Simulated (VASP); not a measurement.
# WS (Pm-3m) in VASP: relaxation of cell and atoms with PBE0

Aim: the relaxation of cell and atoms of WS with PBE0.

Everything below comes from runs of VASP 6.6.1. Logs are shortened: lines on timing, memory, paths and dates and some standing lists are left out, and cuts for length are marked.

### Step 1. The cell of the first run

The structure is cubic, space group Pm-3m (No. 221). The conventional cell has a = 3.445 Å, b = 3.445 Å, c = 3.445 Å, α = 90.00°, β = 90.00°, γ = 90.00°. W (site symmetry m-3m) has 8 S at 2.98 Å and 6 W at 3.44 Å within 3.9 Å. S (site symmetry m-3m) has 8 W at 2.98 Å and 6 S at 3.44 Å within 3.9 Å.

### Step 2. Relaxation of cell and atoms, PBE0

POSCAR reads:

```
WS
1.0
    3.4448484800      0.0000000000      0.0000000000
    0.0000000000      3.4448484800      0.0000000000
    0.0000000000      0.0000000000      3.4448484800
W S
1 1
Direct
    0.5000000000      0.5000000000      0.5000000000
    0.0000000000      0.0000000000      0.0000000000
```

INCAR.step1 reads:

```
  PREC = Accurate
  ENCUT = 520
  EDIFF = 1E-5
  ISMEAR = -1
  SIGMA = 0.05
  LREAL = F
  LASPH = T
  NELM = 120
  ALGO = Normal
  LWAVE = T
  LCHARG = F
  GGA = PE
  NBANDS = 17
  GGA_COMPAT = F
  IBRION = 2
  ISIF = 3
  EDIFFG = -0.005
  NELMIN = 4
  NSW = 100
  KPAR = 8
```

INCAR.step2 reads:

```
  PREC = Accurate
  ENCUT = 520
  EDIFF = 1E-7
  ISMEAR = -1
  SIGMA = 0.05
  LREAL = F
  LASPH = T
  NELM = 120
  ALGO = Normal
  ISIF = 3
  LWAVE = F
  LCHARG = F
  GGA = PE
  LHFCALC = T
  AEXX = 0.25
  PRECFOCK = Normal
  IBRION = 2
  NSW = 60
  EDIFFG = -0.01
  ISTART = 1
  GGA_COMPAT = F
  NELMIN = 4
  KPAR = 8
```

KPOINTS reads:

```
Automatic mesh
0
Gamma
  4 4 4
```

Potentials or basis: VASP PAW PBE potentials, release 64 (W_sv, S).

Launch:

```bash
$ cat potpaw_PBE.64/W_sv/POTCAR potpaw_PBE.64/S/POTCAR > POTCAR
$ cp INCAR.step1 INCAR
$ mpirun -np 8 vasp_std > vasp.out
$ cp INCAR.step2 INCAR
$ mpirun -np 8 vasp_std > vasp.out
```

OUTCAR:

```text
PREC = Accurate
   ENCUT = 520
   EDIFF = 1E-7
   ISMEAR = -1
   LREAL = F
   LASPH = T
   NELM = 120
   ISIF = 3
   GGA = PE
   LHFCALC = T
   AEXX = 0.25
   PRECFOCK = Normal
   IBRION = 2
   NSW = 60
   EDIFFG = -0.01
   ISTART = 1
   NELMIN = 4

 ion  position               nearest neighbor table
   1  0.500  0.500  0.500-   2 2.98   2 2.98   2 2.98   2 2.98   2 2.98   2 2.98   2 2.98   2 2.98

   2  0.000  0.000  0.000-   1 2.98   1 2.98   1 2.98   1 2.98   1 2.98   1 2.98   1 2.98   1 2.98

  LATTYP: Found a simple cubic cell.
 ALAT       =     3.4448484800

  Lattice vectors:

 A1 = (   3.4448484800,   0.0000000000,   0.0000000000)
 A2 = (   0.0000000000,   3.4448484800,   0.0000000000)
 A3 = (   0.0000000000,   0.0000000000,   3.4448484800)

Analysis of symmetry for initial positions (statically):
=====================================================================
 Subroutine PRICEL returns:
 Original cell was already a primitive cell.

 Routine SETGRP: Setting up the symmetry group for a
 simple cubic supercell.

 Subroutine GETGRP returns: Found 48 space group operations
 (whereof 48 operations were pure point group operations)
 out of a pool of 48 trial point group operations.

The static configuration has the point symmetry O_h .

Analysis of symmetry for dynamics (positions and initial velocities):
=====================================================================
 Subroutine PRICEL returns:
 Original cell was already a primitive cell.

 Routine SETGRP: Setting up the symmetry group for a
 simple cubic supercell.

 Subroutine GETGRP returns: Found 48 space group operations
 (whereof 48 operations were pure point group operations)
 out of a pool of 48 trial point group operations.

The dynamic configuration has the point symmetry O_h .

 Subroutine INISYM returns: Found 48 space group operations
 (whereof 48 operations are pure point group operations),
 and found     1 'primitive' translations

----------------------------------------------------------------------------------------

                                     Primitive cell

  volume of cell :      40.8800

  direct lattice vectors                    reciprocal lattice vectors
     3.444848480  0.000000000  0.000000000     0.290288530  0.000000000  0.000000000
     0.000000000  3.444848480  0.000000000     0.000000000  0.290288530  0.000000000
     0.000000000  0.000000000  3.444848480     0.000000000  0.000000000  0.290288530

  length of vectors
     3.444848480  3.444848480  3.444848480     0.290288530  0.290288530  0.290288530

  position of ions in fractional coordinates (direct lattice)
     0.500000000  0.500000000  0.500000000
     0.000000000  0.000000000  0.000000000

  ion indices of the primitive-cell ions
   primitive index   ion index
                 1           1
                 2           2

----------------------------------------------------------------------------------------

 KPOINTS: Automatic mesh

Automatic generation of k-mesh.
 Grid dimensions read from file:
 generate k-points for:    4    4    4

 Generating k-lattice:

  Cartesian coordinates                     Fractional coordinates (reciprocal lattice)
     0.072572132  0.000000000  0.000000000     0.250000000  0.000000000  0.000000000
     0.000000000  0.072572132  0.000000000     0.000000000  0.250000000  0.000000000
     0.000000000  0.000000000  0.072572132     0.000000000  0.000000000  0.250000000

  Length of vectors
     0.072572132  0.072572132  0.072572132

  Shift w.r.t. Gamma in fractional coordinates (k-lattice)
     0.000000000  0.000000000  0.000000000

 Subroutine IBZKPT returns following result:
 ===========================================

 Found     10 irreducible k-points:

 Following reciprocal coordinates:
            Coordinates               Weight
  0.000000  0.000000  0.000000      1.000000
  0.250000  0.000000  0.000000      6.000000
  0.500000  0.000000  0.000000      3.000000
  0.250000  0.250000  0.000000     12.000000
  0.500000  0.250000  0.000000     12.000000
  0.500000  0.500000  0.000000      3.000000
  0.250000  0.250000  0.250000      8.000000
  0.500000  0.250000  0.250000     12.000000
  0.500000  0.500000  0.250000      6.000000
  0.500000  0.500000  0.500000      1.000000
   k-points           NKPTS =     10   k-points in BZ     NKDIM =     64   number of bands    NBANDS=     14
   number of dos      NEDOS =    301   number of ions     NIONS =      2
   total plane-waves  NPLWV =  21952
   dimension x,y,z NGX =    28 NGY =   28 NGZ =   28
   dimension x,y,z NGXF=    56 NGYF=   56 NGZF=   56
   ions per type =               1   1
   NGX,Y,Z   is equivalent  to a cutoff of  13.51, 13.51, 13.51 a.u.
   NGXF,Y,Z  is equivalent  to a cutoff of  27.03, 27.03, 27.03 a.u.
 SYSTEM =  unknown system
   PREC   = accura    normal or accurate (medium, high low for compatibility)
   ISTART =      1    job   : 0-new  1-cont  2-samecut
   ICHARG =      0    charge: 1-file 2-atom 10-const
   ISPIN  =      1    spin polarized calculation?
   LNONCOLLINEAR =      F non collinear calculations
   LSORBIT =      F    spin-orbit coupling
   LASPH  =      T    aspherical Exc in radial PAW
   ENCUT  =  520.0 eV  38.22 Ry    6.18 a.u.   6.41  6.41  6.41*2*pi/ulx,y,z
   NELM   =    120;   NELMIN=  4; NELMDL=  0     # of ELM steps
   EDIFF  = 0.1E-06   stopping-criterion for ELM
   LREAL  =      F    real-space projection
   EDIFFG = -.1E-01   stopping-criterion for IOM
   NSW    =     60    number of steps for IOM
   IBRION =      2    ionic relax: 0-MD 1-quasi-New 2-CG
   NFREE  =      1    steps in history (QN), initial steepest desc. (CG)
   ISIF   =      3    stress and relaxation
   ISYM   =      3    0-nonsym 1-usesym 2-fastsym
   POTIM  = 0.5000    time-step for ionic-motion
   TEBEG  =    0.0;   TEEND  =   0.0 temperature during run
   PSTRESS=    0.0 pullay stress
   NELECT =      20.0000    total number of electrons
   NUPDOWN=      -1.0000    fix difference up-down
   EMIN   =  10.00;   EMAX   =-10.00  energy-range for DOS
   EFERMI =   0.00;   METHOD = LEGACY
   ISMEAR =    -1;   SIGMA  =   0.05  broadening in eV -4-tet -1-fermi 0-gaus
   EFERMI_NEDOS =   21; number of points for ismear=-14 and -15
   IALGO  =     38    algorithm
   IMIX   =      1    mixing-type and parameters
     AMIX     =   0.40;   BMIX     =  1.00
     AMIX_MAG =   1.60;   BMIX_MAG =  1.00
  volume/ion in A,a.u.               =      20.44       137.94
  Fermi-wavevector in a.u.,A,eV,Ry     =   1.289975  2.437700 22.640586  1.664036
  Thomas-Fermi vector in A             =   2.421835
   LORBIT       =      0    0 simple, 1 ext, 2 COOP (PROOUT), +10 PAW based schemes
   GGA     = PE    functional components
   LHFCALC =     T    Hartree Fock is set to
   PRECFOCK=normal    Normal, Fast or Accurate (Low or Medium for compatibility)
   ENCUT4O =  -1.0   cutoff for four orbital integrals eV
   NKREDX  =     1    reduce k-point grid by
   NKREDY  =     1    reduce k-point grid by
   NKREDZ  =     1    reduce k-point grid by
   AEXX    =    0.2500 exact exchange contribution
   HFSCREEN=    0.0000 screening length (either q_TF or 0.3 A-1)
   HFSCREENC=   0.0000 screening length for correlation (either q_TF or 0.3 A-1)
   ENCUTFOCK=  -1.0 apply spherical cutoff to Coloumb kernel
   IVDW    =     0    specifies the selected vdW correction
   LEPSILON=     F    determine dielectric tensor
   LRPA    =     F    only Hartree local field effects (RPA)
 conjugate gradient relaxation of ions
 non-spin polarized calculation
  energy-cutoff  :      520.00
  volume of cell :       40.88
 maximum number of plane-waves:      1141
 NGX is ok and might be reduce to    28
  NGX = 20; NGY = 20; NGZ = 20

--------------------------------------- Ionic step        1  -------------------------------------------

 number of electron      20.0000007 magnetization

 Free energy of the ion-electron system (eV)
  ---------------------------------------------------
  ext. energy  EPLUGINS =         0.00000000
  ---------------------------------------------------
  free energy    TOTEN  =       -18.49661730 eV

  energy without entropy =      -18.48437125  energy(sigma->0) =      -18.49049427

------------------------ aborting loop because EDIFF is reached ----------------------------------------

  FORCE on cell =-STRESS in cart. coord.  units (eV):
  Direction    XX          YY          ZZ          XY          YZ          ZX
  --------------------------------------------------------------------------------------
  -------------------------------------------------------------------------------------
  Total      -10.1066213    -10.1066213    -10.1066213     -0.0000000     -0.0000000     -0.0000000
  in kB     -396.1012418   -396.1012418   -396.1012418     -0.0000000     -0.0000000     -0.0000000
  external PRESSURE =    -396.1012418 kB  Pullay stress =       0.0000000 kB
[... 57 lines left out ...]
  energy  without entropy=      -16.3828716797  energy(sigma->0) =      -16.38883900

--------------------------------------- Ionic step        3  -------------------------------------------

 number of electron      20.0000002 magnetization

 E-fermi :   9.7760     XC(G=0):  -9.5244

 val. band max:        9.3611713886   @ k =   0.5000   0.5000   0.0000
 cond. band min:       9.7929398385   @ k =   0.2500   0.2500   0.0000
 fundamental gap:      0.4317684499
 Fermi energy:         9.7759673460

 k-point     1 :       0.0000    0.0000    0.0000
  band No.  band energies     occupation
      1     -69.9386      2.00000
      2     -32.5219      2.00000
      3     -32.5219      2.00000
      4     -32.5219      2.00000
      5      -8.7177      2.00000
      6       4.8823      2.00000
      7       4.8823      2.00000
      8       5.8977      2.00000
      9       5.8977      2.00000
     10       5.8977      2.00000
     11      10.5953      0.00000
     12      11.1668      0.00000
     13      11.1668      0.00000
     14      11.1668      0.00000
[... 180 lines left out ...]
  FREE ENERGIE OF THE ION-ELECTRON SYSTEM (eV)
  ---------------------------------------------------
  free  energy   TOTEN  =       -20.2244561238 eV

  energy  without entropy=      -20.2115890802  energy(sigma->0) =      -20.21802260

 E-fermi :  11.3296     XC(G=0):  -9.9996

 val. band max:       11.2950192878   @ k =   0.2500   0.2500   0.0000
 cond. band min:      11.7020473274   @ k =   0.5000   0.2500   0.0000
 fundamental gap:      0.4070280396
 Fermi energy:        11.3295864024

 k-point     1 :       0.0000    0.0000    0.0000
  band No.  band energies     occupation
      1     -68.0195      2.00000
      2     -30.6244      2.00000
      3     -30.6244      2.00000
      4     -30.6244      2.00000
      5      -8.0947      2.00000
      6       5.9530      2.00000
      7       5.9530      2.00000
      8       7.3765      2.00000
      9       7.3765      2.00000
     10       7.3765      2.00000
     11      12.9511      0.00000
     12      12.9511      0.00000
     13      12.9511      0.00000
     14      13.4228      0.00000
[... 137 lines left out ...]
 k-point    10 :       0.5000    0.5000    0.5000
  band No.  band energies     occupation
      1     -67.9753      2.00000
      2     -30.8899      2.00000
      3     -30.8899      2.00000
      4     -30.8899      2.00000
      5      -3.7636      2.00000
      6       1.5888      2.00000
      7       1.5888      2.00000
      8       1.5888      2.00000
      9      14.0045      0.00000
     10      14.0045      0.00000
     11      14.0045      0.00000
     12      15.1255      0.00000
     13      15.1255      0.00000
     14      17.1797      0.00000

[... ionic steps 4 to 7 ...]

--------------------------------------- Ionic step        8  -------------------------------------------

 number of electron      20.0000001 magnetization

------------------------ aborting loop because EDIFF is reached ----------------------------------------

  FORCE on cell =-STRESS in cart. coord.  units (eV):
  Direction    XX          YY          ZZ          XY          YZ          ZX
  --------------------------------------------------------------------------------------
  -------------------------------------------------------------------------------------
  Total        0.3895805      0.3895805      0.3895805     -0.0000000      0.0000000     -0.0000000
  in kB       23.9600204     23.9600204     23.9600204     -0.0000000      0.0000000     -0.0000000
  external PRESSURE =      23.9600204 kB  Pullay stress =       0.0000000 kB
[... 57 lines left out ...]
  energy  without entropy=      -21.3434289373  energy(sigma->0) =      -21.34945940

--------------------------------------- Ionic step       10  -------------------------------------------

 number of electron      20.0000001 magnetization

 Free energy of the ion-electron system (eV)
  ---------------------------------------------------
  ext. energy  EPLUGINS =         0.00000000
  ---------------------------------------------------
  free energy    TOTEN  =       -21.36224683 eV

  energy without entropy =      -21.35018133  energy(sigma->0) =      -21.35621408

 E-fermi :  13.0572     XC(G=0): -10.5394

 val. band max:       13.0223326136   @ k =   0.5000   0.2500   0.0000
 cond. band min:      13.9088419211   @ k =   0.5000   0.5000   0.2500
 fundamental gap:      0.8865093075
 Fermi energy:        13.0571864770

 k-point     1 :       0.0000    0.0000    0.0000
  band No.  band energies     occupation
      1     -65.7098      2.00000
      2     -28.3450      2.00000
      3     -28.3450      2.00000
      4     -28.3450      2.00000
      5      -7.3318      2.00000
      6       7.2090      2.00000
      7       7.2090      2.00000
      8       9.2562      2.00000
      9       9.2562      2.00000
     10       9.2562      2.00000
     11      15.1351      0.00000
     12      15.1351      0.00000
     13      15.1351      0.00000
     14      17.0044      0.00000
[... 180 lines left out ...]
  FREE ENERGIE OF THE ION-ELECTRON SYSTEM (eV)
  ---------------------------------------------------
  free  energy   TOTEN  =       -21.3622468269 eV

  energy  without entropy=      -21.3501813289  energy(sigma->0) =      -21.35621408

 reached required accuracy - stopping structural energy minimisation
```

Wall time 40 min (8 MPI ranks of Intel Xeon Platinum 8375C at 2.90GHz (Ice Lake), shared host); peak memory 0.19 GiB.

Results:

| Quantity | Value |
| --- | --- |
| Free energy | -21.3622 eV |
| Relaxed volume | 13.14 Å³/atom |
| Relaxed cell | a = 2.973 Å, b = 2.973 Å, c = 2.973 Å, α = 90.00°, β = 90.00°, γ = 90.00° |
| Space group after relaxing (to 0.1 Å) | Pm-3m (No. 221) |
| Pressure after relaxing | 0.0 GPa |
| Band gap on the k mesh | zero (bands 10 and 11 overlap by 4.81 eV) |

Final structure:
```cif
data_structure
_symmetry_space_group_name_H-M 'P 1'
_symmetry_Int_Tables_number 1
_cell_length_a 2.9727
_cell_length_b 2.9727
_cell_length_c 2.9727
_cell_angle_alpha 90.000
_cell_angle_beta 90.000
_cell_angle_gamma 90.000
_cell_volume 26.27
loop_
_atom_site_label
_atom_site_type_symbol
_atom_site_fract_x
_atom_site_fract_y
_atom_site_fract_z
_atom_site_occupancy
W1 W 0.50000 0.50000 0.50000 1
S1 S 0.00000 0.00000 0.00000 1
```

Caveat: the k points lie up to 0.53 Å⁻¹ apart in the final cell, too coarse for converged energies and pressures of a metal; the volume moved by over 15 % at a fixed basis, so the end points are rough; the PAW data sets were made with another functional, which shifts forces and pressure a little; spin-orbit coupling is left out, which moves the levels of the heavy elements.

The gap in the log of VASP goes by the Fermi energy; the results here count the filled bands.